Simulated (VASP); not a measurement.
# BePd (P4mm) in VASP: notebook

Runs on BePd. Level: r2SCAN. Tasks: single point.

Everything below comes from runs of VASP 6.6.1. Logs are shortened: lines on timing, memory, paths and dates and some standing lists are left out, and cuts for length are marked.

## (1) The cell of the first run

The structure is tetragonal, space group P4mm (No. 99). Conventional cell: a = 2.813 Å, b = 2.813 Å, c = 2.813 Å, α = 90.00°, β = 90.00°, γ = 90.00°. Be (site symmetry 4mm) has 8 Pd at 2.38 to 2.50 Å and 6 Be at 2.81 Å within 3.1 Å. Pd (site symmetry 4mm) has 8 Be at 2.38 to 2.50 Å and 6 Pd at 2.81 Å within 3.1 Å.

## (2) Single point, r2SCAN (all Pd atoms moved -0.100 Å, as atom 2 along Cartesian [1 0 0])

Input file POSCAR:

```
BePd
1.0
    2.8130000000      0.0000000000      0.0000000000
    0.0000000000      2.8130000000      0.0000000000
    0.0000000000      0.0000000000      2.8130000000
Be Pd
1 1
Direct
    0.0000000000      0.0000000000      0.0000000000
    0.4644507643      0.5000000000      0.5000000000
```

Input file INCAR.step1:

```
SYSTEM = BePd
PREC = Accurate
ENCUT = 520
ISMEAR = 0
SIGMA = 0.15
LREAL = .False.
LASPH = .True.
NELM = 80
NBANDS = 13
GGA = PE
ALGO = Normal
EDIFF = 1E-4
LWAVE = .True.
LCHARG = .False.
```

Input file INCAR.step2:

```
SYSTEM = BePd
PREC = Accurate
ENCUT = 520
EDIFF = 1E-6
ISMEAR = 0
SIGMA = 0.15
LREAL = .False.
LASPH = .True.
NELM = 80
ALGO = Normal
ISIF = 2
LWAVE = .False.
LCHARG = .False.
METAGGA = R2SCAN
LMIXTAU = .True.
NBANDS = 13
ISTART = 1
```

Input file KPOINTS:

```
regular mesh
0
Gamma
  16 16 16
  0 0 0
```

Potentials or basis: VASP PAW PBE potentials, release 64 (Be, Pd).

On the command line:

```sh
$ cat potpaw_PBE.64/Be/POTCAR potpaw_PBE.64/Pd/POTCAR > POTCAR
$ cp INCAR.step1 INCAR
$ mpirun -np 1 vasp_std > vasp.out
$ cp INCAR.step2 INCAR
$ mpirun -np 1 vasp_std > vasp.out
```

OUTCAR:

```text
SYSTEM = BePd
   PREC = Accurate
   ENCUT = 520
   EDIFF = 1E-6
   ISMEAR = 0
   LREAL = .False.
   LASPH = .True.
   NELM = 80
   ISIF = 2
   METAGGA = R2SCAN
   ISTART = 1

 ion  position               nearest neighbor table
   1  0.000  0.000  0.000-   2 2.38   2 2.38   2 2.38   2 2.38   2 2.50   2 2.50   2 2.50   2 2.50

   2  0.464  0.500  0.500-   1 2.38   1 2.38   1 2.38   1 2.38   1 2.50   1 2.50   1 2.50   1 2.50

  LATTYP: Found a simple cubic cell.
 ALAT       =     2.8130000000

  Lattice vectors:

 A1 = (   2.8130000000,   0.0000000000,   0.0000000000)
 A2 = (   0.0000000000,   2.8130000000,   0.0000000000)
 A3 = (   0.0000000000,   0.0000000000,   2.8130000000)

Analysis of symmetry for initial positions (statically):
=====================================================================
 Subroutine PRICEL returns:
 Original cell was already a primitive cell.

 Routine SETGRP: Setting up the symmetry group for a
 simple cubic supercell.

 Subroutine GETGRP returns: Found  8 space group operations
 (whereof  8 operations were pure point group operations)
 out of a pool of 48 trial point group operations.

The static configuration has the point symmetry C_4v.

Analysis of symmetry for dynamics (positions and initial velocities):
=====================================================================
 Subroutine PRICEL returns:
 Original cell was already a primitive cell.

 Routine SETGRP: Setting up the symmetry group for a
 simple cubic supercell.

 Subroutine GETGRP returns: Found  8 space group operations
 (whereof  8 operations were pure point group operations)
 out of a pool of 48 trial point group operations.

The dynamic configuration has the point symmetry C_4v.

 Subroutine INISYM returns: Found  8 space group operations
 (whereof  8 operations are pure point group operations),
 and found     1 'primitive' translations

----------------------------------------------------------------------------------------

                                     Primitive cell

  volume of cell :      22.2592

  direct lattice vectors                    reciprocal lattice vectors
     2.813000000  0.000000000  0.000000000     0.355492357  0.000000000  0.000000000
     0.000000000  2.813000000  0.000000000     0.000000000  0.355492357  0.000000000
     0.000000000  0.000000000  2.813000000     0.000000000  0.000000000  0.355492357

  length of vectors
     2.813000000  2.813000000  2.813000000     0.355492357  0.355492357  0.355492357

  position of ions in fractional coordinates (direct lattice)
     0.000000000  0.000000000  0.000000000
     0.464450764  0.500000000  0.500000000

  ion indices of the primitive-cell ions
   primitive index   ion index
                 1           1
                 2           2

----------------------------------------------------------------------------------------

 KPOINTS: regular mesh

Automatic generation of k-mesh.
 Grid dimensions read from file:
 generate k-points for:   16   16   16

 Generating k-lattice:

  Cartesian coordinates                     Fractional coordinates (reciprocal lattice)
     0.022218272  0.000000000  0.000000000     0.062500000  0.000000000  0.000000000
     0.000000000  0.022218272  0.000000000     0.000000000  0.062500000  0.000000000
     0.000000000  0.000000000  0.022218272     0.000000000  0.000000000  0.062500000

  Length of vectors
     0.022218272  0.022218272  0.022218272

  Shift w.r.t. Gamma in fractional coordinates (k-lattice)
     0.000000000  0.000000000  0.000000000

 Subroutine IBZKPT returns following result:
 ===========================================

 Found    405 irreducible k-points:

 Following reciprocal coordinates:
            Coordinates               Weight
  0.000000  0.000000  0.000000      1.000000
  0.062500  0.000000  0.000000      2.000000
  0.000000  0.062500  0.000000      4.000000
  0.125000  0.000000  0.000000      2.000000
  0.000000  0.125000  0.000000      4.000000
  0.187500  0.000000  0.000000      2.000000
[... 16 lines left out ...]
[... 43 lines left out ...]

 E-fermi :   9.8426     XC(G=0): -13.4524

 val. band max:        9.8423237545   @ k =   0.1875   0.5000   0.3750
 cond. band min:       9.8490235258   @ k =   0.5000   0.1250   0.1250
 fundamental gap:      0.0066997714
 Fermi energy:         9.8425811746

 k-point     1 :       0.0000    0.0000    0.0000
  band No.  band energies     occupation
      1      -0.4176      2.00000
      2       3.9785      2.00000
      3       3.9824      2.00000
      4       7.3390      2.00000
      5       7.3427      2.00000
      6       7.3427      2.00000
      7      15.7231      0.00000
      8      15.7231      0.00000
      9      15.8037      0.00000
     10      24.4942      0.00000
     11      24.6177      0.00000
     12      27.7140      0.00000
     13      30.7857      0.00000

 k-point     2 :       0.0625    0.0000    0.0000
  band No.  band energies     occupation
      1      -0.3378      2.00000
      2       4.0010      2.00000
      3       4.0190      2.00000
      4       7.2655      2.00000
      5       7.2655      2.00000
      6       7.3446      2.00000
      7      15.4577      0.00000
      8      15.8732      0.00000
      9      15.8732      0.00000
     10      24.4916      0.00000
     11      24.8439      0.00000
     12      27.7602      0.00000
     13      30.7858      0.00000

 k-point     3 :       0.0000    0.0625    0.0000
  band No.  band energies     occupation
      1      -0.3375      2.00000
      2       3.9983      2.00000
      3       4.0218      2.00000
      4       7.2586      2.00000
      5       7.2666      2.00000
      6       7.3508      2.00000
      7      15.3715      0.00000
      8      15.8749      0.00000
      9      15.9667      0.00000
     10      24.3939      0.00000
     11      24.9152      0.00000
     12      27.7768      0.00000
     13      30.7860      0.00000
[... 305 lines left out ...]
 k-point    23 :       0.1875    0.0625    0.0000
  band No.  band energies     occupation
      1       0.3471      2.00000
      2       4.1700      2.00000
      3       4.3356      2.00000
      4       6.6875      2.00000
      5       6.7726      2.00000
      6       7.3223      2.00000
      7      13.5754      0.00000
      8      16.6242      0.00000
      9      17.0753      0.00000
     10      23.8929      0.00000
     11      26.2651      0.00000
     12      28.4294      0.00000
     13      30.7411      0.00000

 k-point    24 :       0.0000    0.1875    0.0625
  band No.  band energies     occupation
      1       0.3499      2.00000
      2       4.1696      2.00000
      3       4.3364      2.00000
      4       6.6735      2.00000
      5       6.7806      2.00000
      6       7.3290      2.00000
      7      13.5309      0.00000
      8      16.6164      0.00000
      9      17.1592      0.00000
     10      23.8027      0.00000
     11      26.1952      0.00000
     12      28.5557      0.00000
     13      30.7488      0.00000

 [... further k-points ...]

------------------------ aborting loop because EDIFF is reached ----------------------------------------

  FORCE on cell =-STRESS in cart. coord.  units (eV):
  Direction    XX          YY          ZZ          XY          YZ          ZX
  --------------------------------------------------------------------------------------
  -------------------------------------------------------------------------------------
  Total        0.0761866      0.1665633      0.1665633      0.0000000      0.0000000      0.0000000
  in kB        5.4837767     11.9889359     11.9889359      0.0000000      0.0000000      0.0000000
  external PRESSURE =       9.8205495 kB  Pullay stress =       0.0000000 kB

 VOLUME and BASIS-vectors are now :
 -----------------------------------------------------------------------------
  energy-cutoff  :      520.00
  volume of cell :       22.26
      direct lattice vectors                 reciprocal lattice vectors
     2.813000000  0.000000000  0.000000000     0.355492357  0.000000000  0.000000000
     0.000000000  2.813000000  0.000000000     0.000000000  0.355492357  0.000000000
     0.000000000  0.000000000  2.813000000     0.000000000  0.000000000  0.355492357

 POSITION                                       TOTAL-FORCE (eV/Angst)
 -----------------------------------------------------------------------------------
      0.00000      0.00000      0.00000        -0.438005      0.000000      0.000000
      1.30650      1.40650      1.40650         0.438005     -0.000000     -0.000000
 -----------------------------------------------------------------------------------
    total drift:                                0.000110      0.000000      0.000001

  FREE ENERGIE OF THE ION-ELECTRON SYSTEM (eV)
  ---------------------------------------------------
  free  energy   TOTEN  =       -28.4416026989 eV

  energy  without entropy=      -28.4326101857  energy(sigma->0) =      -28.43710644
```

It took 5.1 min on 1 thread of Intel Xeon 8259CL, shared host; peak memory 0.25 GiB.

Results:

| Quantity | Value |
| --- | --- |
| Free energy | -28.4416 eV |
| Pressure | 1.0 GPa |
| Largest force | 0.438 eV/Å |
| Band gap on the k mesh | zero (bands 6 and 7 overlap by 6.41 eV) |

Forces on the atoms (eV/Å):
```
Be  -0.438  0.000  0.000
Pd   0.438  0.000  0.000
```

Levels at points of the mesh, in eV from the Fermi level:
```
           k point  band 2  band 3  band 4  band 5  band 6  band 7  band 8  band 9  band 10  band 11
(0.00, 0.00, 0.00)   -5.86   -5.86   -2.50   -2.50   -2.50    5.88    5.88    5.96    14.65    14.78
(0.50, 0.00, 0.00)   -5.34   -5.05   -4.09   -4.09   -2.36   -0.01   11.01   11.01    11.87    15.50
(0.00, 0.50, 0.00)   -5.33   -5.07   -4.11   -4.07   -2.35   -0.03   10.58   11.08    12.29    15.31
(0.50, 0.50, 0.00)   -5.11   -3.57   -3.55   -1.95   -1.92   -1.39    5.78    6.26     9.67    16.82
(0.00, 0.50, 0.50)   -5.07   -3.59   -3.59   -1.92   -1.92   -1.39    5.79    6.26     9.76    16.84
(0.50, 0.50, 0.50)   -6.75   -6.75   -1.31   -1.31    5.02    5.74    5.74    5.94     7.23     7.27
```

Caveat: the cell differs from its parent crystal (all Pd atoms moved -0.100 Å, as atom 2 along Cartesian [1 0 0]); the PAW data sets were made with another functional, which shifts forces and pressure a little.

## (3) Single point, r2SCAN (all Pd atoms moved +0.050 Å, as atom 2 along Cartesian [1 0 0])

Edit POSCAR of step 2 so:

```diff
@@ -9,2 +9,2 @@
     0.0000000000      0.0000000000      0.0000000000
-    0.4644507643      0.5000000000      0.5000000000
+    0.5177746178      0.5000000000      0.5000000000
```

Input file INCAR.step1:

```
SYSTEM = BePd
ALGO = Normal
EDIFF = 1E-4
ENCUT = 520
GGA = PE
ISMEAR = 0
LASPH = .True.
LCHARG = .False.
LREAL = .False.
LWAVE = .True.
NBANDS = 13
NELM = 80
PREC = Accurate
SIGMA = 0.15
```

Input file INCAR.step2:

```
SYSTEM = BePd
ALGO = Normal
EDIFF = 1E-7
ENCUT = 520
ISIF = 2
ISMEAR = 0
ISTART = 1
LASPH = .True.
LCHARG = .False.
LMIXTAU = .True.
LREAL = .False.
LWAVE = .False.
METAGGA = R2SCAN
NBANDS = 13
NELM = 80
PREC = Accurate
SIGMA = 0.15
```

Input file KPOINTS:

```
k-points
0
Gamma
  16 16 16
  0 0 0
```

Potentials or basis: VASP PAW PBE potentials, release 64 (Be, Pd).

On the command line:

```sh
$ cat potpaw_PBE.64/Be/POTCAR potpaw_PBE.64/Pd/POTCAR > POTCAR
$ cp INCAR.step1 INCAR
$ mpirun -np 1 vasp_std > vasp.out
$ cp INCAR.step2 INCAR
$ mpirun -np 1 vasp_std > vasp.out
```

It took 5.7 min on 1 thread of Intel Xeon 8259CL, shared host; peak memory 0.25 GiB.

It converged, with:

```yaml
Free_energy: -28.4580 eV
Pressure: 0.5 GPa
Largest_force: 0.219 eV/Å
Band_gap_on_the_k_mesh: zero (bands 6 and 7 overlap by 6.48 eV)
```

Forces on the atoms (eV/Å):
```
Be   0.219  0.000  0.000
Pd  -0.219  0.000  0.000
```

Stress tensor (GPa, compression positive):
```
0.43 0.00 0.00
0.00 0.60 0.00
0.00 0.00 0.60
```

Levels at points of the mesh, in eV from the Fermi level:
```csv
k point,band 2,band 3,band 4,band 5,band 6,band 7,band 8,band 9,band 10,band 11
"(0.00, 0.00, 0.00)",-5.85,-5.85,-2.49,-2.49,-2.49,5.88,5.88,5.90,14.73,14.76
"(0.50, 0.00, 0.00)",-5.33,-5.06,-4.09,-4.09,-2.34,-0.02,11.05,11.05,11.85,15.45
"(0.00, 0.50, 0.00)",-5.32,-5.06,-4.09,-4.08,-2.34,-0.02,10.90,11.07,11.99,15.40
"(0.50, 0.50, 0.00)",-5.09,-3.55,-3.55,-1.96,-1.95,-1.38,5.79,6.29,9.65,16.81
"(0.00, 0.50, 0.50)",-5.08,-3.56,-3.56,-1.95,-1.95,-1.38,5.80,6.29,9.67,16.82
"(0.50, 0.50, 0.50)",-6.75,-6.75,-1.31,-1.31,5.10,5.87,5.87,5.92,7.12,7.13
```

Caveat: the cell differs from its parent crystal (all Pd atoms moved +0.050 Å, as atom 2 along Cartesian [1 0 0]); the PAW data sets were made with another functional, which shifts forces and pressure a little.

## (4) Single point, r2SCAN (all Pd atoms moved +0.125 Å, as atom 2 along Cartesian [1 0 0])

Edit POSCAR of step 3 so:

```diff
@@ -9,2 +9,2 @@
     0.0000000000      0.0000000000      0.0000000000
-    0.5177746178      0.5000000000      0.5000000000
+    0.5444365446      0.5000000000      0.5000000000
```

Input file INCAR.step1:

```
SYSTEM = BePd
PREC = Accurate
ENCUT = 520
ISMEAR = 0
SIGMA = 0.15
LREAL = .FALSE.
LASPH = .TRUE.
NELM = 80
NBANDS = 13
GGA = PE
ALGO = Normal
EDIFF = 1E-4
LWAVE = .TRUE.
LCHARG = .FALSE.
```

Input file INCAR.step2:

```
SYSTEM = BePd
PREC = Accurate
ENCUT = 520
EDIFF = 1E-7
ISMEAR = 0
SIGMA = 0.15
LREAL = .FALSE.
LASPH = .TRUE.
NELM = 80
ALGO = Normal
ISIF = 2
LWAVE = .FALSE.
LCHARG = .FALSE.
METAGGA = R2SCAN
LMIXTAU = .TRUE.
NBANDS = 13
ISTART = 1
```

Input file KPOINTS:

```
Automatic mesh
0
G
  16 16 16
  0 0 0
```

On the command line:

```sh
$ cat potpaw_PBE.64/Be/POTCAR potpaw_PBE.64/Pd/POTCAR > POTCAR
$ cp INCAR.step1 INCAR
$ mpirun -np 1 vasp_std > vasp.out
$ cp INCAR.step2 INCAR
$ mpirun -np 1 vasp_std > vasp.out
```

Wall time 5.8 min (1 thread of Intel Xeon 8259CL, shared host); peak memory 0.25 GiB.

It converged, with:

```
Free energy            : -28.4293 eV
Pressure               : 1.3 GPa
Largest force          : 0.547 eV/Å
Band gap on the k mesh : zero (bands 6 and 7 overlap by 6.35 eV)
```

Forces on the atoms (eV/Å):
```
Be   0.547  0.000  0.000
Pd  -0.547  0.000  0.000
```

Stress tensor (GPa, compression positive):
```
0.62 0.00 0.00
0.00 1.64 0.00
0.00 0.00 1.64
```

Levels at points of the mesh, in eV from the Fermi level:
| k point | band 4 | band 5 | band 6 | band 7 | band 8 | band 9 |
| --- | --- | --- | --- | --- | --- | --- |
| (0.00, 0.00, 0.00) | -2.51 | -2.51 | -2.51 | 5.88 | 5.88 | 6.01 |
| (0.50, 0.00, 0.00) | -4.09 | -4.09 | -2.36 | 0.00 | 10.98 | 10.98 |
| (0.00, 0.50, 0.00) | -4.12 | -4.06 | -2.35 | -0.04 | 10.41 | 11.09 |
| (0.50, 0.50, 0.00) | -3.55 | -1.95 | -1.90 | -1.39 | 5.76 | 6.24 |
| (0.00, 0.50, 0.50) | -3.61 | -1.89 | -1.89 | -1.39 | 5.79 | 6.24 |
| (0.50, 0.50, 0.50) | -1.32 | -1.31 | 4.96 | 5.65 | 5.65 | 5.95 |

Caveat: the cell differs from its parent crystal (all Pd atoms moved +0.125 Å, as atom 2 along Cartesian [1 0 0]); the PAW data sets were made with another functional, which shifts forces and pressure a little.

## (5) Single point, r2SCAN (all Pd atoms moved +0.075 Å, as atom 2 along Cartesian [1 0 0])

Edit POSCAR of step 4 so:

```diff
@@ -9,2 +9,2 @@
     0.0000000000      0.0000000000      0.0000000000
-    0.5444365446      0.5000000000      0.5000000000
+    0.5266619268      0.5000000000      0.5000000000
```

Input file INCAR.step1:

```
ALGO     = Normal         # electronic algorithm
EDIFF    = 1E-4           # SCF threshold, eV
ENCUT    = 520            # plane-wave cutoff, eV
GGA      = PE             # functional
ISMEAR   = 0              # smearing method
LASPH    = T              # aspherical terms in the spheres
LCHARG   = F              # write CHGCAR
LREAL    = F              # projectors in reciprocal space
LWAVE    = T              # write WAVECAR
NBANDS   = 13             # bands
NELM     = 100            # most SCF steps
PREC     = Accurate       # precision mode
SIGMA    = 0.15           # smearing width, eV
```

Input file INCAR.step2:

```
ALGO     = Normal         # electronic algorithm
EDIFF    = 1E-6           # SCF threshold, eV
ENCUT    = 520            # plane-wave cutoff, eV
ISIF     = 2              # what is computed and relaxed
ISMEAR   = 0              # smearing method
ISTART   = 1            
LASPH    = T              # aspherical terms in the spheres
LCHARG   = F              # write CHGCAR
LMIXTAU  = T            
LREAL    = F              # projectors in reciprocal space
LWAVE    = F              # write WAVECAR
METAGGA  = R2SCAN         # meta-GGA
NBANDS   = 13             # bands
NELM     = 100            # most SCF steps
PREC     = Accurate       # precision mode
SIGMA    = 0.15           # smearing width, eV
```

Input file KPOINTS:

```
k-points
0
Gamma
  16 16 16
```

On the command line:

```sh
$ cat potpaw_PBE.64/Be/POTCAR potpaw_PBE.64/Pd/POTCAR > POTCAR
$ cp INCAR.step1 INCAR
$ mpirun -np 1 vasp_std > vasp.out
$ cp INCAR.step2 INCAR
$ mpirun -np 1 vasp_std > vasp.out
```

It took 4.7 min on 1 thread of Intel Xeon 8259CL, shared host; peak memory 0.25 GiB.

It converged, with:

```
Free energy            : -28.4512 eV
Pressure               : 0.7 GPa
Largest force          : 0.329 eV/Å
Band gap on the k mesh : zero (bands 6 and 7 overlap by 6.45 eV)
```

Forces on the atoms (eV/Å):
```
Be   0.329  0.000  0.000
Pd  -0.329  0.000  0.000
```

Stress tensor (GPa, compression positive):
```
0.48 0.00 0.00
0.00 0.85 0.00
0.00 0.00 0.85
```

Levels at points of the mesh, in eV from the Fermi level:
| k point | band 2 | band 3 | band 4 | band 5 | band 6 | band 7 | band 8 | band 9 | band 10 | band 11 |
| --- | --- | --- | --- | --- | --- | --- | --- | --- | --- | --- |
| (0.00, 0.00, 0.00) | -5.86 | -5.85 | -2.50 | -2.49 | -2.49 | 5.88 | 5.88 | 5.92 | 14.70 | 14.77 |
| (0.50, 0.00, 0.00) | -5.33 | -5.06 | -4.09 | -4.09 | -2.35 | -0.01 | 11.03 | 11.03 | 11.85 | 15.47 |
| (0.00, 0.50, 0.00) | -5.33 | -5.06 | -4.10 | -4.08 | -2.34 | -0.03 | 10.75 | 11.07 | 12.13 | 15.36 |
| (0.50, 0.50, 0.00) | -5.10 | -3.56 | -3.55 | -1.96 | -1.94 | -1.38 | 5.78 | 6.28 | 9.66 | 16.81 |
| (0.00, 0.50, 0.50) | -5.07 | -3.57 | -3.57 | -1.94 | -1.94 | -1.38 | 5.79 | 6.28 | 9.70 | 16.82 |
| (0.50, 0.50, 0.50) | -6.75 | -6.75 | -1.31 | -1.31 | 5.06 | 5.81 | 5.81 | 5.93 | 7.17 | 7.20 |

Caveat: the cell differs from its parent crystal (all Pd atoms moved +0.075 Å, as atom 2 along Cartesian [1 0 0]); the PAW data sets were made with another functional, which shifts forces and pressure a little.

## (6) Summary

```tsv
cell	gap on the mesh (eV)	pressure (GPa)	largest force (eV/Å)
as given, atomic positions A	none	1.0	0.44
as given, atomic positions B	none	0.5	0.22
as given, atomic positions C	none	1.3	0.55
as given, atomic positions D	none	0.7	0.33
```

Alike in all rows: task single point; level r2SCAN; potentials or basis VASP PAW PBE potentials, release 64 (Be, Pd); no spin polarisation; k mesh 16 × 16 × 16; cutoff (eV) 520; smearing gaussian 0.15 eV.

Caveats: the PAW data sets were made with another functional, which shifts forces and pressure a little.

Absolute energies hang on the potentials; compare differences alone.
